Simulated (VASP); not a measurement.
# TlCl (Fm-3m): band edges, masses and strain, part 3 of 8

Aim: the gap of TlCl, the masses at its band edges and their response to strain. The start is a computed cell from the Materials Project.

VASP 6.6.1, plane waves and PAW; the level of theory is named at each step.

So far, least gap on mesh and path (eV): step 3 (bands on a dense mesh, LDA) 2.14; step 5 (bands with spin-orbit coupling, LDA, spin-orbit coupling) 1.99.

**6. Effective masses with spin-orbit coupling**

Level of this step: LDA, spin-orbit coupling; plane waves and PAW (Tl_d, Cl) (VASP).

The masses are taken again with the coupling, at the edges of the step before.

Contents of INCAR:

```
SYSTEM = TlCl
PREC = Accurate
ENCUT = 400
EDIFF = 1E-08
NELM = 100
ISMEAR = 0
SIGMA = 0.02
LREAL = .FALSE.
ALGO = Normal
GGA = CA
LNONCOLLINEAR = .TRUE.
MAGMOM = 0 0 0 0 0 0
NBANDS = 32
GGA_COMPAT = .FALSE.
LASPH = .TRUE.
LSORBIT = .TRUE.
LORBIT = 11
LWAVE = .FALSE.
LCHARG = .FALSE.
KPAR = 4
```

Contents of POSCAR:

```
TlCl
1.0
    0.0000000000      3.2195510000      3.2195510000
    3.2195510000      0.0000000000      3.2195510000
    3.2195510000      3.2195510000      0.0000000000
Tl Cl
1 1
Direct
    0.0000000000      0.0000000000      0.0000000000
    0.5000000000      0.5000000000      0.5000000000
```

Contents of KPOINTS:

```
Automatic mesh
0
Gamma
8 8 8
0 0 0
```

Contents of KPOINTS_OPT:

```
points round the band edges
26
Reciprocal
  0.5000000000   0.0000000000   0.0000000000 1
  0.5000000000   0.0000000000   0.0000000000 1
  0.5000000000  -0.0040992596  -0.0040992596 1
  0.5000000000   0.0040992596   0.0040992596 1
  0.4959007404   0.0000000000  -0.0040992596 1
  0.5040992596   0.0000000000   0.0040992596 1
  0.4959007404  -0.0040992596   0.0000000000 1
  0.5040992596   0.0040992596   0.0000000000 1
  0.5000000000  -0.0153722237  -0.0153722237 1
  0.5000000000   0.0153722237   0.0153722237 1
  0.4846277763   0.0000000000  -0.0153722237 1
  0.5153722237   0.0000000000   0.0153722237 1
  0.4846277763  -0.0153722237   0.0000000000 1
  0.5153722237   0.0153722237   0.0000000000 1
  0.5000000000  -0.0040992596  -0.0040992596 1
  0.5000000000   0.0040992596   0.0040992596 1
  0.4959007404   0.0000000000  -0.0040992596 1
  0.5040992596   0.0000000000   0.0040992596 1
  0.4959007404  -0.0040992596   0.0000000000 1
  0.5040992596   0.0040992596   0.0000000000 1
  0.5000000000  -0.0153722237  -0.0153722237 1
  0.5000000000   0.0153722237   0.0153722237 1
  0.4846277763   0.0000000000  -0.0153722237 1
  0.5153722237   0.0000000000   0.0153722237 1
  0.4846277763  -0.0153722237   0.0000000000 1
  0.5153722237   0.0153722237   0.0000000000 1
```

PAW data sets: Tl_d and Cl (LDA family, release 64).

Command:

```
$ mpirun -np 4 vasp_ncl
```

The program printed:

```text
[... set-up lines as in an earlier step ...]
 entering main loop
       N       E                     dE             d eps       ncg     rms          rms(c)
[... 12 cycles as in an earlier step ...]
DAV:  13    -0.708130563937E+01   -0.22851E-08   -0.28280E-06  2216   0.963E-03    0.725E-03
DAV:  14    -0.708130563932E+01    0.45020E-10   -0.16349E-06  2224   0.801E-03    0.114E-03
DAV:  15    -0.708130559861E+01    0.40716E-07   -0.18749E-07  2168   0.246E-03    0.110E-03
DAV:  16    -0.708130558928E+01    0.93303E-08   -0.96582E-08  2152   0.180E-03
   1 F= -.70813056E+01 E0= -.70813056E+01  d E =-.438185E-16  mag=    -0.0000    -0.0000    -0.0000
 Start KPOINTS_OPT (optional k-point list driver)
k-point batch [1-26\26]
       N       E                     dE             ncg
DAV:   1    -0.363290979487E+03   -0.12061E+05     1768
DAV:   2    -0.282605427044E+04   -0.24628E+04     1944
DAV:   3    -0.296883254056E+04   -0.14278E+03     2008
DAV:   4    -0.297022030156E+04   -0.13878E+01     1992
DAV:   5    -0.297024359698E+04   -0.23295E-01     2000
DAV:   6    -0.297024418934E+04   -0.59236E-03     2024
DAV:   7    -0.297024420886E+04   -0.19518E-04     2024
DAV:   8    -0.297024420960E+04   -0.74074E-06     2024
DAV:   9    -0.297024420963E+04   -0.30780E-07     1896
DAV:  10    -0.297024420963E+04   -0.18345E-08     1416
```

Wall time 48 s (4 MPI ranks of Intel Xeon 6975P-C (Granite Rapids), shared host); peak memory 1.2 GiB; 3.1 min of CPU time.

Parts of OUTCAR (step 6):

```text
   NELECT =      20.0000    total number of electrons

 E-fermi :   1.4306

 k-point     1 :       0.0000    0.0000    0.0000
  band No.  band energies     occupation
    ...
     16      -0.6351      1.00000
     17      -0.4631      1.00000
     18      -0.4631      1.00000
     19      -0.4631      1.00000
     20      -0.4631      1.00000
     21       6.6944      0.00000
     22       6.6944      0.00000
     23       8.6744      0.00000
     24       8.6744      0.00000
     25       8.6744      0.00000
    ...

  Total       -1.1243875     -1.1243875     -1.1243875     -0.0000000     -0.0000000     -0.0000000
  in kB      -26.9904832    -26.9904832    -26.9904832     -0.0000000     -0.0000000     -0.0000000
  external PRESSURE =     -26.9904832 kB  Pullay stress =       0.0000000 kB

 POSITION                                       TOTAL-FORCE (eV/Angst)
 -----------------------------------------------------------------------------------
      0.00000      0.00000      0.00000         0.000000     -0.000000      0.000000
      3.21955      3.21955      3.21955         0.000000      0.000000     -0.000000
 -----------------------------------------------------------------------------------
    total drift:                                0.000000      0.000000      0.000000

  FREE ENERGIE OF THE ION-ELECTRON SYSTEM (eV)
  ---------------------------------------------------
  free  energy   TOTEN  =        -7.0813055893 eV

  energy  without entropy=       -7.0813055893  energy(sigma->0) =       -7.08130559

 Spin-Orbit-Coupling matrix elements
 Ion:    1  E_soc:     -0.3745415
 Ion:    2  E_soc:     -0.0048454

 magnetization (x)
# of ion       s       p       d       tot
------------------------------------------
    1       -0.000   0.000   0.000  -0.000
    2        0.000   0.000   0.000   0.000
--------------------------------------------------
tot         -0.000   0.000   0.000  -0.000

 magnetization (y)
# of ion       s       p       d       tot
------------------------------------------
    1        0.000   0.000   0.000   0.000
    2        0.000   0.000   0.000   0.000
--------------------------------------------------
tot          0.000   0.000   0.000   0.000

 magnetization (z)
# of ion       s       p       d       tot
------------------------------------------
    1        0.000   0.000   0.000   0.000
    2       -0.000   0.000   0.000   0.000
--------------------------------------------------
tot         -0.000   0.000   0.000   0.000

[... 8 parts as in an earlier step ...]

[... 9 further parts left out ...]
```

This step gave:

```
SCF cycles   : 16
Fermi energy : 1.431 eV
pressure     : -2.699 GPa
```

The spin moment in the PAW sphere vanishes on all atoms.

On-site spin-orbit energy by atom:

| atom | on-site spin-orbit energy (eV) |
| --- | --- |
| Tl1 | -0.375 |
| Cl2 | -0.005 |

Central differences; holes have negative curvature. Effective masses along the Cartesian axes:

| edge | band from the gap | direction | step (Å⁻¹) | mass (electron masses) |
| --- | --- | --- | --- | --- |
| VBM | -1 | x | 0.008 | -0.4321 |
| VBM | -2 | x | 0.008 | -0.4321 |
| VBM | -1 | y | 0.008 | -0.4321 |
| VBM | -2 | y | 0.008 | -0.4321 |
| VBM | -1 | z | 0.008 | -0.4321 |
| VBM | -2 | z | 0.008 | -0.4321 |
| VBM | -1 | x | 0.03 | -0.4364 |
| VBM | -2 | x | 0.03 | -0.4364 |
| VBM | -1 | y | 0.03 | -0.4364 |
| VBM | -2 | y | 0.03 | -0.4364 |
| VBM | -1 | z | 0.03 | -0.4364 |
| VBM | -2 | z | 0.03 | -0.4364 |
| CBM | 1 | x | 0.008 | 0.3343 |
| CBM | 2 | x | 0.008 | 0.3343 |
| CBM | 1 | y | 0.008 | 0.3343 |
| CBM | 2 | y | 0.008 | 0.3343 |
| CBM | 1 | z | 0.008 | 0.3343 |
| CBM | 2 | z | 0.008 | 0.3343 |
| CBM | 1 | x | 0.03 | 0.337 |
| CBM | 2 | x | 0.03 | 0.337 |
| CBM | 1 | y | 0.03 | 0.337 |
| CBM | 2 | y | 0.03 | 0.337 |
| CBM | 1 | z | 0.03 | 0.337 |
| CBM | 2 | z | 0.03 | 0.337 |

[end of part 3 of 8]

[Lines on the potential files, build, host, timing and source positions are cut from VASP's logs without a mark.]

[Logs are printed without paths, hosts, clocks, repeated set-up lines and the standing remarks that a program may print on its own settings, such as how far it seeks lower states.]

[Hosts, paths, dates, database ids (printed as entryN), source tags and the programs' standing remarks are cut or masked in the printed files.]

[In band tables of VASP the shares of atoms and orbitals are scaled to a sum of 1 inside the atoms' spheres.]

[Gaps and slopes under strain along one axis are those of the sampled path and mesh points; where strain splits equal valleys, another of them can be the edge.]
